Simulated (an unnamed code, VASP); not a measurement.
**K2S in two plane-wave programs**

Wanted: the spread between two codes on one cell, functional and k mesh.

Program: the unnamed code. Level of theory: plane waves, with VASP 6.6.1 beside it; single point at PBEsol. Results are calculated unless marked as measured.

**1. Starting point**

The structure is cubic, space group Fm-3m (No. 225). Conventional cell: a = 7.391 Å, b = 7.391 Å, c = 7.391 Å, α = 90.00°, β = 90.00°, γ = 90.00°. Nearest to K lie 4 S at 3.20 Å. S has 8 K at 3.20 Å nearest. Farther neighbours and most contacts between anions are not listed.

Structure file:

```cif
data_structure
_symmetry_space_group_name_H-M 'Fm-3m'
_symmetry_Int_Tables_number 225
_cell_length_a 7.3910
_cell_length_b 7.3910
_cell_length_c 7.3910
_cell_angle_alpha 90.000
_cell_angle_beta 90.000
_cell_angle_gamma 90.000
_cell_volume 403.75
loop_
_atom_site_label
_atom_site_type_symbol
_atom_site_symmetry_multiplicity
_atom_site_Wyckoff_symbol
_atom_site_fract_x
_atom_site_fract_y
_atom_site_fract_z
_atom_site_occupancy
K1 K 8 c 0.25000 0.25000 0.75000 1
S1 S 4 a 0.00000 0.00000 0.00000 1
```

**2. The unnamed code: single point, PBEsol**

The unnamed code runs on its default PAW (the set named soft_2) files.

With cell and atoms fixed, the geometry can't cause a difference; cores, projectors, grids and the points listed under the comparison can.

input.yaml reads:

```yaml
crystal:
  lattice:
    - [0.0, 3.6955, 3.6955]
    - [3.6955, 0.0, 3.6955]
    - [3.6955, 3.6955, 0.0]
  atoms:
    - { symbol: K, position: [0.75, 0.75, 0.75] }
    - { symbol: K, position: [0.25, 0.25, 0.25] }
    - { symbol: S, position: [0.0, 0.0, 0.0] }
hamiltonian:
  xc: pbesol
  pseudopotentials: { kind: paw }
kpoints:
  mp_grid: { grid: [6, 6, 6] }
scf:
  occupations: { method: gaussian, width: 0.05 }
  n_extra_bands: 4
output:
  forces: true
  stress: true
  eigenvalues: true
```

Launch:

```
dft run input.yaml --threads 2 --pin off --max-ram 4608MiB --backend cpu --events-out ev --progress --plain --runs-dir out
```

Numbers of over 12 decimals in the logs are rounded to 6 here.

The program printed:

```text
scf.n_extra_bands = 4 over 12 filled bands (N_el = 24.0): the run solves 16 bands
Engine: dft, x86_64-unknown-linux-gnu
Pseudopotentials: kind: paw
Pseudopotential: K, paw, valence charge 9, recommended cutoff 420 eV (normal), K.paw
Pseudopotential: S, paw, valence charge 6, recommended cutoff 420 eV (normal), S.paw
Functional definition: PBEsol
  exchange = pbesol_x
  correlation = pbesol_c
Crystal: 3 atoms, lattice volume = 100.937 Å³
Basis set: ecut = 420 eV, 1989 PW (Γ), exchange–correlation on 72×72×72 points (8 copies of the dense FFT grid, shifted against one another)
Bands: 16, of which v1, the nominal top of the filled ones, is band 12 counted from 1 (11 counted from 0)
Symmetry: 48 space group operations
Space group: Fm-3m (ITA 225), of the structure as read, at distance tolerance 4.7e-5 Å
k-points: 16 of 216
Non-local potential: K, projectors of the file, l = 0: 3, l = 1: 2, l = 2: 2
Non-local potential: S, projectors of the file, l = 0: 2, l = 1: 2, l = 2: 2
PAW form: soft (Blöchl's): semilocal exchange-correlation on the pseudo side does not see the compensation charge
PAW frozen core: K, regenerated for the run's functional, and the local potential with it (the file was generated under x = pbe(κ = 0.804, μ = 0.219515), c = pbe(β = 0.066725))
PAW frozen core: S, regenerated for the run's functional, and the local potential with it (the file was generated under x = pbe(κ = 0.804, μ = 0.219515), c = pbe(β = 0.066725))
PAW one-centre angular grid: K, 110 points (default); XC on 64 Gauss nodes
PAW one-centre angular grid: S, 110 points (default); XC on 64 Gauss nodes
Initial density: superposition of atomic densities (neutral atoms: chi_scale 0, normalization atom), corrected by the library's trained network
Initial wavefunctions: pseudopotential atomic-orbital guess
Functional: x = pbesol(κ = 0.804, μ = 0.123457), c = pbesol(β = 0.046)
SCF iter   1: F=—  HF=-3920.190492 eV  |F-HF|=—  |Δ(HF+E_count)|=         —  Δρ=2.71e-3  dr2=1.08e-2  ethr=1.77e-3  ⟨swp⟩=5.6  Hψ=1371  notcnv=0
preconditioner: auto → none  [insulator: Δε(μ)=2.244 eV  Ē_g=13.875 eV  σ=0.050 eV  W_gap=1.00  n_scr=14 (ndim 8)  ℏωp=16.5 eV  f_vac=0.137  D(μ)=0.00/eV (n_scr^D=0)  ε∞_Penn≈2.4]
SCF iter   2: F=—  HF=-3920.186114 eV  |F-HF|=—  |Δ(HF+E_count)|=   4.38e-3  Δρ=9.24e-4  dr2=7.12e-4  ethr=4.51e-5  ⟨swp⟩=2.1  Hψ=540  notcnv=0
SCF iter   3: F=—  HF=-3920.185952 eV  |F-HF|=—  |Δ(HF+E_count)|=   1.62e-4  Δρ=4.31e-4  dr2=1.26e-4  ethr=2.97e-6  ⟨swp⟩=2.1  Hψ=326  notcnv=0
SCF iter   4: F=—  HF=-3920.185949 eV  |F-HF|=—  |Δ(HF+E_count)|=   3.62e-6  Δρ=1.82e-4  dr2=1.96e-5  ethr=5.24e-7  ⟨swp⟩=2.0  Hψ=298  notcnv=0
SCF iter   5: F=—  HF=-3920.185937 eV  |F-HF|=—  |Δ(HF+E_count)|=   1.16e-5  Δρ=3.22e-5  dr2=6.58e-7  ethr=8.18e-8  ⟨swp⟩=2.2  Hψ=344  notcnv=0
SCF iter   6: F=-3920.185938 eV  HF=-3920.185938 eV  |F-HF|=2.05e-9  |Δ(HF+E_count)|=   3.20e-7  Δρ=3.06e-6  dr2=1.01e-8  ethr=4.17e-10  ⟨swp⟩=6.3  Hψ=1353  notcnv=0
SCF 1 converged in 6 iterations: F = -3920.185938 eV  dr2 = 1.01e-8
  greatest PAW one-centre occupation: 0.987 electrons in one spin orbital (limit 2), on the K atom at site 1 (counted from 0), in its partial waves of l = 0
SCF converged after 6 iterations
Free energy (F): -3920.185938 eV
Harris-Foulkes:  -3920.185938 eV  (|F-HF|=2.05e-9)
Internal energy: -3920.185938 eV  (E = F + TS)
E sigma→0 (E₀):  -3920.185938 eV
Fermi energy:    3.694140 eV
--- Per-component energies (eV) ---
  E_band       = -226.266004
  E_kinetic    = 614.682833
  E_local      = -1371.342531  (includes V_loc(G=0)·N_el)
  E_nonlocal   = 55.664589
  E_hartree    = 477.031797
  E_xc         = -363.703469
  E_vxc        = -415.554979  (∫ρ·V_xc dr)
  E_paw        = -2107.767549  (= ΣΔE_a)
  E_vpaw       = -63.781092  (= ΣTr[D̂ρ^β])
  E_aug_tail   = -0.000005  (compensation charges beyond the density's cutoff)
  E_ewald      = -1225.029321
  E_core_change = 0.277720  (= ΣΔE_core)
  E_smearing   = -0.000000  (= −TS)
  E_closure    = 0.000000  (closes the sum)
  Σ components = -3920.185938   (vs F -3920.185938, Δ=0.00e0)
--- Forces (eV/Å), atoms counted from 1 ---
  atom   1  K      0.00000000     0.00000000    -0.00000000
  atom   2  K      0.00000000     0.00000000    -0.00000000
  atom   3  S     -0.00000000     0.00000000     0.00000000
  max |Σ_I F_I| component: 3.70e-17 eV/Å
--- Stress (GPa, compression-positive) ---
       -0.421828      -0.000000       0.000000
        0.000000      -0.421828      -0.000000
        0.000000       0.000000      -0.421828
  P = ⅓ Tr σ = -0.4218 GPa (-4.218 kbar)
--- Band table (eV; the first three rows and the last of 16) ---
  k-point 0: bands = [... 8 lower, -7.0486, 2.3401, 2.3401, 2.3401, 4.8402, 7.9607, 7.9607, 10.0069]
  k-point 1: bands = [... 8 lower, -6.9918, 2.1583, 2.3735, 2.3735, 5.3961, 8.0030, 8.0030, 9.4291]
  k-point 2: bands = [... 8 lower, -6.8858, 1.9595, 2.4409, 2.4409, 6.4194, 8.1707, 8.1707, 8.4255]
  k-point 15: bands = [... 8 lower, -6.7875, 1.9629, 2.3462, 2.5340, 6.1189, 8.0045, 8.6039, 9.4198]
```

The job ended after 0.6 s (2 threads of Intel Xeon Platinum 8488C (Sapphire Rapids), shared host; peak memory 0.39 GiB).

The column dr2 measures how far the density is from self-consistency, as an energy; F and HF (Harris–Foulkes) agree once it is small.

The run ends at a pressure of -0.42 GPa.

**3. VASP: single point, PBEsol**

The same cell, functional, mesh and smearing now go to VASP, with its own data sets and cutoff.

Lines of VASP's logs that name or quote its potential files are left out.

INCAR reads:

```
SYSTEM = K2S
PREC = Accurate
ENCUT = 400
EDIFF = 1E-05
NELM = 100
ISMEAR = 0
SIGMA = 0.05
LREAL = .FALSE.
ALGO = Normal
GGA = PS
NBANDS = 18
LORBIT = 11
LWAVE = .FALSE.
LCHARG = .FALSE.
KPAR = 4
```

POSCAR reads:

```
K2S
1.0
    0.0000000000      3.6955000000      3.6955000000
    3.6955000000      0.0000000000      3.6955000000
    3.6955000000      3.6955000000      0.0000000000
K S
2 1
Direct
    0.7500000000      0.7500000000      0.7500000000
    0.2500000000      0.2500000000      0.2500000000
    0.0000000000      0.0000000000      0.0000000000
```

KPOINTS reads:

```
Automatic mesh
0
Gamma
6 6 6
0 0 0
```

The projector-augmented-wave data sets are K_sv and S (PBE family, release 64).

Launch:

```
mpirun -np 4 vasp_std
```

The program printed:

```text
[banner, memory and clock lines left out]
running    4 mpi-ranks, on    1 nodes
 distrk:  each k-point on    1 cores,    4 groups
 distr:  one band on    1 cores,    1 groups

 POSCAR found type information on POSCAR K S
 POSCAR found :  2 types and       3 ions
|                                                                             |
|               ----> ADVICE to this user running VASP <----                  |
|                                                                             |
|     You enforced a specific xc type in the INCAR file but a different       |
|     [... a line on the potential file left out ...]
|     I HOPE YOU KNOW WHAT YOU ARE DOING!                                     |
|                                                                             |

 LDA part: xc-table for (Slater+PW92), standard interpolation
 POSCAR, INCAR and KPOINTS ok, starting setup
 FFT: planning ... GRIDC
 FFT: planning ... GRID_SOFT
 FFT: planning ... GRID
 WAVECAR not read
 entering main loop
       N       E                     dE             d eps       ncg     rms          rms(c)
DAV:   1     0.130019795507E+03    0.13002E+03   -0.98512E+03   576   0.949E+02
DAV:   2    -0.993696078471E+00   -0.13101E+03   -0.12911E+03   658   0.285E+02
DAV:   3    -0.109908890206E+02   -0.99972E+01   -0.99700E+01  1090   0.591E+01
DAV:   4    -0.111917563489E+02   -0.20087E+00   -0.20080E+00   800   0.795E+00
DAV:   5    -0.112001754016E+02   -0.84191E-02   -0.84185E-02   942   0.111E+00    0.517E+00
DAV:   6    -0.993526441061E+01    0.12649E+01   -0.36156E+00   752   0.774E+00    0.474E+00
DAV:   7    -0.985553071665E+01    0.79734E-01   -0.90426E-01   742   0.328E+00    0.343E+00
DAV:   8    -0.987564454998E+01   -0.20114E-01   -0.29138E-01   642   0.217E+00    0.113E+00
DAV:   9    -0.985777754002E+01    0.17867E-01   -0.98881E-02   658   0.959E-01    0.514E-01
DAV:  10    -0.986232695331E+01   -0.45494E-02   -0.93145E-03   618   0.417E-01    0.168E-01
DAV:  11    -0.986174296991E+01    0.58398E-03   -0.41715E-03   788   0.204E-01    0.123E-01
DAV:  12    -0.986195692550E+01   -0.21396E-03   -0.13729E-03   636   0.116E-01    0.926E-02
DAV:  13    -0.986194273450E+01    0.14191E-04   -0.48837E-04   598   0.703E-02    0.190E-02
DAV:  14    -0.986194376891E+01   -0.10344E-05   -0.13308E-05   654   0.182E-02
   1 F= -.98619438E+01 E0= -.98619438E+01  d E =-.300750E-11
```

Parts of OUTCAR (step 3):

```text
ion  position               nearest neighbor table
   1  0.750  0.750  0.750-   3 3.20   3 3.20   3 3.20   3 3.20   2 3.70   2 3.70   2 3.70   2 3.70
                             2 3.70   2 3.70
   2  0.250  0.250  0.250-   3 3.20   3 3.20   3 3.20   3 3.20   1 3.70   1 3.70   1 3.70   1 3.70
                             1 3.70   1 3.70
   3  0.000  0.000  0.000-   1 3.20   2 3.20   1 3.20   1 3.20   1 3.20   2 3.20   2 3.20   2 3.20

  LATTYP: Found a face centered cubic cell.
 ALAT       =     7.3910000000

 Subroutine GETGRP returns: Found 48 space group operations
 (whereof 48 operations were pure point group operations)

The static configuration has the point symmetry O_h .

 Found     16 irreducible k-points:

   k-points           NKPTS =     16   k-points in BZ     NKDIM =     16   number of bands    NBANDS=     18

   dimension x,y,z NGX =    36 NGY =   36 NGZ =   36
   dimension x,y,z NGXF=    72 NGYF=   72 NGZF=   72

   ENCUT  =  400.0 eV  29.40 Ry    5.42 a.u.   8.52  8.52  8.52*2*pi/ulx,y,z

   NELECT =      24.0000    total number of electrons

 k-points in reciprocal lattice and weights: Automatic mesh
   0.00000000  0.00000000  0.00000000       0.005
   0.16666667  0.00000000  0.00000000       0.037
   0.33333333  0.00000000  0.00000000       0.037
   0.50000000  0.00000000  0.00000000       0.019
   0.16666667  0.16666667  0.00000000       0.028
   0.33333333  0.16666667  0.00000000       0.111
   0.50000000  0.16666667  0.00000000       0.111
  -0.33333333  0.16666667  0.00000000       0.111
  -0.16666667  0.16666667  0.00000000       0.056
[...]
-0.33333333  0.33333333  0.16666667       0.111
  -0.33333333  0.50000000  0.16666667       0.056

 average (electrostatic) potential at core
       1 -36.5904       2 -36.5904       3 -89.0821

 E-fermi :  -0.2089

 k-point     1 :       0.0000    0.0000    0.0000
  band No.  band energies     occupation
    ...
      8     -12.8667      2.00000
      9     -10.0261      2.00000
     10      -0.6357      2.00000
     11      -0.6357      2.00000
     12      -0.6357      2.00000
     13       1.8615      0.00000
     14       4.9842      0.00000
     15       4.9842      0.00000
     16       7.0403      0.00000
     17       7.0403      0.00000
    ...

 k-point     2 :       0.1667    0.0000    0.0000
  band No.  band energies     occupation
    ...
      8     -12.8854      2.00000
      9      -9.9690      2.00000
     10      -0.8185      2.00000
     11      -0.6024      2.00000
     12      -0.6024      2.00000
     13       2.4183      0.00000
     14       5.0272      0.00000
     15       5.0272      0.00000
     16       6.4570      0.00000
     17       7.1870      0.00000
    ...

 k-point     3 :       0.3333    0.0000    0.0000
  band No.  band energies     occupation
    ...
      8     -12.9350      2.00000
      9      -9.8625      2.00000
     10      -1.0187      2.00000
     11      -0.5353      2.00000
     12      -0.5353      2.00000
     13       3.4425      0.00000
     14       5.1967      0.00000
     15       5.1967      0.00000
     16       5.4502      0.00000
     17       7.0497      0.00000
    ...

  Total       -0.2287672     -0.2287672     -0.2287672      0.0000000      0.0000000     -0.0000000
  in kB       -3.6312388     -3.6312388     -3.6312388      0.0000000      0.0000000     -0.0000000
  external PRESSURE =      -3.6312388 kB  Pullay stress =       0.0000000 kB

  energy-cutoff  :      400.00
  volume of cell :      100.94
      direct lattice vectors                 reciprocal lattice vectors
     0.000000000  3.695500000  3.695500000    -0.135299689  0.135299689  0.135299689
     3.695500000  0.000000000  3.695500000     0.135299689 -0.135299689  0.135299689
     3.695500000  3.695500000  0.000000000     0.135299689  0.135299689 -0.135299689

 POSITION                                       TOTAL-FORCE (eV/Angst)
 -----------------------------------------------------------------------------------
      5.54325      5.54325      5.54325        -0.000000      0.000000     -0.000000
      1.84775      1.84775      1.84775         0.000000      0.000000      0.000000
      0.00000      0.00000      0.00000        -0.000000     -0.000000      0.000000
 -----------------------------------------------------------------------------------
    total drift:                                0.000000      0.000000      0.000000

  FREE ENERGIE OF THE ION-ELECTRON SYSTEM (eV)
  ---------------------------------------------------
  free  energy   TOTEN  =        -9.8619437689 eV

  energy  without entropy=       -9.8619437689  energy(sigma->0) =       -9.86194377

 total charge
# of ion       s       p       d       tot
------------------------------------------
    1        1.965   5.562   0.036   7.563
    2        1.965   5.562   0.036   7.563
    3        1.310   2.376   0.000   3.686
--------------------------------------------------
tot          5.241  13.500   0.071  18.812

[... 3 further parts left out ...]
```

The run ends at a pressure of -0.36 GPa.

**4. Side by side**

Known differences besides the PAW data sets themselves: the cutoff is 420 eV in the unnamed code and 400 eV in VASP; the unnamed code makes its cores anew for this functional, VASP keeps those of its PBE data sets; VASP leaves aspherical gradient terms in its spheres out (LASPH is not set), the unnamed code keeps them. Total energies have different zeros and are not compared.

Compared:

```csv
quantity,unnamed code,VASP,difference
pressure (GPa),-0.42,-0.36,-0.06
gap on the k mesh (eV),2.294,2.292,+0.002
```

**5. Results**

```
difference in gap on the k mesh (single point, PBEsol) : 0.0016 eV
```

The difference in gap on the k mesh is 0.0016 eV (single point, PBEsol), within the 0.08 eV picked in this series as the mark of a large difference. Differences of this kind measure data sets and numerical settings, not the functional's error against experiment.

[Lines on the potential files, build, host, timing and source positions are cut from VASP's logs without a mark.]

[Logs are printed without paths, hosts, clocks, repeated set-up lines and the standing remarks that a program may print on its own settings, such as how far it seeks lower states.]

[Hosts, paths, dates, database ids (printed as entryN), source tags and the programs' standing remarks are cut or masked in the printed files.]
